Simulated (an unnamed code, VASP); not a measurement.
## NiS in two plane-wave programs

Aim: how closely do two programs agree when they are given the same cell, functional and k mesh? The cell comes out of the VASP series on this material, whose earlier steps may have relaxed, scaled or displaced it; both programs get it as it stands.

Main program and level: unnamed code; plane waves, with VASP 6.6.1 beside it; relaxation of cell and atoms at LDA and band structure at HSE06.

## 1. The starting structure

Symmetry: P6_3/mmc, No. 194, hexagonal system. The conventional cell has a = 3.378 Å, b = 3.378 Å, c = 5.020 Å, α = 90.00°, β = 90.00°, γ = 120.00°. Nearest to Ni lie 6 S at 2.32 Å and 2 Ni at 2.51 Å. Nearest to S lie 6 Ni at 2.32 Å. Farther neighbours and most contacts between anions are not listed.

As a file:

```xyz
4
Lattice="3.3776 0.0000 0.0000 -1.6888 2.9251 0.0000 0.0000 0.0000 5.0200" Properties=species:S:1:pos:R:3 pbc="T T T"
Ni    0.0000    0.0000    2.5100
Ni    0.0000    0.0000    0.0000
S     1.6888    0.9750    3.7650
S     0.0000    1.9500    1.2550
```

## 2. VASP: relaxation of cell and atoms, LDA

The relaxed volume is the usual yardstick between codes: its relative difference is about their pressure difference at one cell divided by the bulk modulus.

Lines of VASP's logs that name or quote its potential files are left out.

INCAR reads:

```
SYSTEM = NiS
PREC = Accurate
ENCUT = 450
EDIFF = 1E-06
NELM = 100
ISMEAR = 0
SIGMA = 0.03
LREAL = .FALSE.
ALGO = Normal
GGA = CA
NBANDS = 24
ISPIN = 2
MAGMOM = 1 -1 0 0
LMAXMIX = 4
LORBIT = 11
LWAVE = .FALSE.
LCHARG = .FALSE.
KPAR = 4
IBRION = 2
NSW = 50
ISIF = 3
EDIFFG = -0.01
```

POSCAR reads:

```
NiS
1.0
    3.3775748998      0.0000000000      0.0000000000
   -1.6887874499      2.9250656664      0.0000000000
    0.0000000000      0.0000000000      5.0199844317
Ni S
2 2
Direct
    0.0000000000      0.0000000000      0.5000000000
    0.0000000000      0.0000000000      0.0000000000
    0.6666666667      0.3333333333      0.7500000000
    0.3333333333      0.6666666667      0.2500000000
```

KPOINTS reads:

```
Automatic mesh
0
Gamma
8 8 4
0 0 0
```

The projector-augmented-wave data sets are Ni and S (LDA family, release 64).

Started as:

```
$ mpirun -np 4 vasp_std
```

Numbers of over 12 decimals in the logs are rounded to 6 here.

The program printed:

```text
[banner, memory and clock lines left out]
running    4 mpi-ranks, on    1 nodes
 distrk:  each k-point on    1 cores,    4 groups
 distr:  one band on    1 cores,    1 groups

 POSCAR found type information on POSCAR NiS
 POSCAR found :  2 types and       4 ions
 LDA part: xc-table for (Slater(with rela. corr.)+CA(PZ))
 , standard interpolation
 POSCAR, INCAR and KPOINTS ok, starting setup
 FFT: planning ... GRIDC
 FFT: planning ... GRID_SOFT
 FFT: planning ... GRID
 WAVECAR not read
 entering main loop
       N       E                     dE             d eps       ncg     rms          rms(c)
DAV:   1     0.197005821175E+03    0.19701E+03   -0.13216E+04  2936   0.143E+03
DAV:   2    -0.939515241393E+01   -0.20640E+03   -0.19222E+03  2992   0.305E+02
DAV:   3    -0.256834920305E+02   -0.16288E+02   -0.15585E+02  3696   0.957E+01
DAV:   4    -0.261808969312E+02   -0.49740E+00   -0.49608E+00  3312   0.170E+01
DAV:   5    -0.261997155381E+02   -0.18819E-01   -0.18814E-01  3976   0.333E+00    0.227E+01
DAV:   6    -0.278112249912E+02   -0.16115E+01   -0.25595E+01  3416   0.987E+01    0.227E+01
DAV:   7    -0.241599227347E+02    0.36513E+01   -0.97364E+00  3352   0.769E+01    0.838E+00
DAV:   8    -0.242313767566E+02   -0.71454E-01   -0.10515E+00  4200   0.856E+00    0.233E+00
DAV:   9    -0.242023149102E+02    0.29062E-01   -0.44094E-02  4056   0.414E+00    0.737E-01
DAV:  10    -0.242012662730E+02    0.10486E-02   -0.10405E-02  4440   0.874E-01    0.376E-01
DAV:  11    -0.242011729112E+02    0.93362E-04   -0.11444E-03  4592   0.607E-01    0.189E-01
DAV:  12    -0.242011219968E+02    0.50914E-04   -0.54998E-04  4480   0.497E-01    0.431E-02
DAV:  13    -0.242011418881E+02   -0.19891E-04   -0.11834E-04  3848   0.106E-01    0.239E-02
DAV:  14    -0.242011415020E+02    0.38610E-06   -0.58434E-06  4232   0.391E-02
   1 F= -.24201142E+02 E0= -.24200357E+02  d E =-.242011E+02  mag=    -0.0000
 curvature:   0.00 expect dE= 0.000E+00 dE for cont linesearch  0.000E+00
 trial: gam= 0.00000 g(F)=  0.846E-49 g(S)=  0.203E-05 ort = 0.000E+00 (trialstep = 0.100E+01)
 search vector abs. value=  0.203E-05
 reached required accuracy - stopping structural energy minimisation
```

From OUTCAR (step 2):

```text
ion  position               nearest neighbor table
   1  0.000  0.000  0.500-   3 2.32   4 2.32   4 2.32   3 2.32   3 2.32   4 2.32   2 2.51   2 2.51

  LATTYP: Found a hexagonal cell.
 ALAT       =     3.3775748998
 C/A-ratio  =     1.4862688706

 Subroutine GETGRP returns: Found 24 space group operations
 (whereof 12 operations were pure point group operations)

The static configuration has the point symmetry D_3d.
 The point group associated with its full space group is D_6h.

 Found     30 irreducible k-points:

   k-points           NKPTS =     30   k-points in BZ     NKDIM =     30   number of bands    NBANDS=     24

   dimension x,y,z NGX =    24 NGY =   24 NGZ =   36
   dimension x,y,z NGXF=    48 NGYF=   48 NGZF=   72

   ENCUT  =  450.0 eV  33.07 Ry    5.75 a.u.   5.84  5.84  8.68*2*pi/ulx,y,z

   NELECT =      32.0000    total number of electrons

 k-points in reciprocal lattice and weights: Automatic mesh
   0.00000000  0.00000000  0.00000000       0.004
   0.12500000  0.00000000  0.00000000       0.023
   0.25000000  0.00000000  0.00000000       0.023
   0.37500000 -0.00000000  0.00000000       0.023
   0.50000000  0.00000000  0.00000000       0.012
   0.12500000  0.12500000  0.00000000       0.023
   0.25000000  0.12500000  0.00000000       0.047
   0.37500000  0.12500000  0.00000000       0.047
   0.25000000  0.25000000  0.00000000       0.023
[...]
0.25000000  0.25000000  0.50000000       0.023
   0.37500000  0.25000000  0.50000000       0.023

 average (electrostatic) potential at core
       1 -81.8789       2 -81.8789       3 -83.5055       4 -83.5055

 E-fermi :   9.7479

 spin component 1
 k-point     1 :       0.0000    0.0000    0.0000
  band No.  band energies     occupation
    ...
     12       7.9575      1.00000
     13       8.1055      1.00000
     14       8.1055      1.00000
     15       9.1224      1.00000
     16       9.4498      1.00000
     17      11.3838      0.00000
     18      11.3838      0.00000
     19      12.9827      0.00000
     20      14.8216      0.00000
     21      16.2339      0.00000
    ...

 k-point     2 :       0.1250    0.0000    0.0000
  band No.  band energies     occupation
    ...
     12       8.0423      1.00000
     13       8.1004      1.00000
     14       8.1377      1.00000
     15       9.3897      1.00000
     16       9.6479      1.00000
     17      10.5845      0.00000
     18      11.2384      0.00000
     19      14.0310      0.00000
     20      15.6909      0.00000
     21      16.1782      0.00000
    ...

 k-point     3 :       0.2500    0.0000    0.0000
  band No.  band energies     occupation
    ...
     12       7.9554      1.00000
     13       8.0951      1.00000
     14       8.0967      1.00000
     15       9.1506      1.00000
     16       9.5846      1.00000
     17      10.3385      0.00000
     18      11.2282      0.00000
     19      14.3957      0.00000
     20      16.0154      0.00000
     21      16.1861      0.00000
    ...

 k-point     4 :       0.3750   -0.0000    0.0000
  band No.  band energies     occupation
    ...
     12       7.7977      1.00000
     13       7.8590      1.00000
     14       8.1120      1.00000
     15       8.6187      1.00000
     16       9.0062      1.00000
     17      10.5092      0.00000
     18      11.4339      0.00000
     19      14.2398      0.00000
     20      15.1123      0.00000
     21      15.2231      0.00000
    ...

 k-point     5 :       0.5000    0.0000    0.0000
  band No.  band energies     occupation
    ...
     12       7.6429      1.00000
     13       7.7675      1.00000
     14       8.1337      1.00000
     15       8.2663      1.00000
     16       8.8963      1.00000
     17      10.4707      0.00000
     18      11.5405      0.00000
     19      14.3410      0.00000
     20      14.4748      0.00000
     21      15.2058      0.00000
    ...

 k-point     6 :       0.1250    0.1250    0.0000
  band No.  band energies     occupation
    ...
     11       7.7413      1.00000
     12       7.9856      1.00000
     13       8.0880      1.00000
     14       8.2038      1.00000
     15       9.2682      1.00000
     16      10.1644      0.00000
     17      10.2668      0.00000
     18      10.5839      0.00000
     19      15.2602      0.00000
     20      15.8274      0.00000
    ...

  Total        0.0072944      0.0072944      0.0078461      0.0000000     -0.0000000      0.0000000
  in kB        0.2356441      0.2356441      0.2534676      0.0000000     -0.0000000      0.0000000
  external PRESSURE =       0.2415853 kB  Pullay stress =       0.0000000 kB

  energy-cutoff  :      450.00
  volume of cell :       49.60
      direct lattice vectors                 reciprocal lattice vectors
     3.377574900  0.000000000  0.000000000     0.296070414  0.170936333  0.000000000
    -1.688787450  2.925065666  0.000000000     0.000000000  0.341872667  0.000000000
     0.000000000  0.000000000  5.019984432     0.000000000  0.000000000  0.199203805

 POSITION                                       TOTAL-FORCE (eV/Angst)
 -----------------------------------------------------------------------------------
      0.00000      0.00000      2.50999         0.000000      0.000000     -0.000000
      0.00000      0.00000      0.00000         0.000000      0.000000     -0.000000
      1.68879      0.97502      3.76499         0.000000     -0.000000      0.000000
     -0.00000      1.95004      1.25500        -0.000000      0.000000     -0.000000
 -----------------------------------------------------------------------------------
    total drift:                               -0.000000      0.000000      0.000000

  FREE ENERGIE OF THE ION-ELECTRON SYSTEM (eV)
  ---------------------------------------------------
  free  energy   TOTEN  =       -24.2011415020 eV

  energy  without entropy=      -24.1995717435  energy(sigma->0) =      -24.20035662

 reached required accuracy - stopping structural energy minimisation

 total charge
# of ion       s       p       d       tot
------------------------------------------
    1        0.432   0.548   8.488   9.468
    2        0.432   0.548   8.488   9.468
    3        1.356   2.294   0.000   3.649
    4        1.356   2.294   0.000   3.649
--------------------------------------------------
tot          3.575   5.683  16.977  26.234

 magnetization (x)
# of ion       s       p       d       tot
------------------------------------------
    1       -0.000   0.000  -0.000  -0.000
    2        0.000  -0.000   0.000   0.000
    3        0.000   0.000   0.000   0.000
    4        0.000   0.000   0.000   0.000
--------------------------------------------------
tot          0.000   0.000   0.000   0.000

[... 1 further part left out ...]
```

CONTCAR:

```
NiS
   1.00000000000000
     3.3775748997999999    0.0000000000000000    0.0000000000000000
    -1.6887874499000000    2.9250656664000001    0.0000000000000000
     0.0000000000000000    0.0000000000000000    5.0199844317000002
  Ni              S
     2     2
Direct
     0.0000000000000000    0.0000000000000000    0.5000000000000000
     0.0000000000000000    0.0000000000000000    0.0000000000000000
     0.6666666667000030    0.3333333332999970    0.7500000000000000
     0.3333333332999970    0.6666666667000030    0.2500000000000000
```

The k-mesh is coarse for a metal.

(Continued in part 2 of 3.)

[Lines on the potential files, build, host, timing and source positions are cut from VASP's logs without a mark.]

[Logs are printed without paths, hosts, clocks, repeated set-up lines and the standing remarks that a program may print on its own settings, such as how far it seeks lower states.]

[Hosts, paths, dates, database ids (printed as entryN), source tags and the programs' standing remarks are cut or masked in the printed files.]
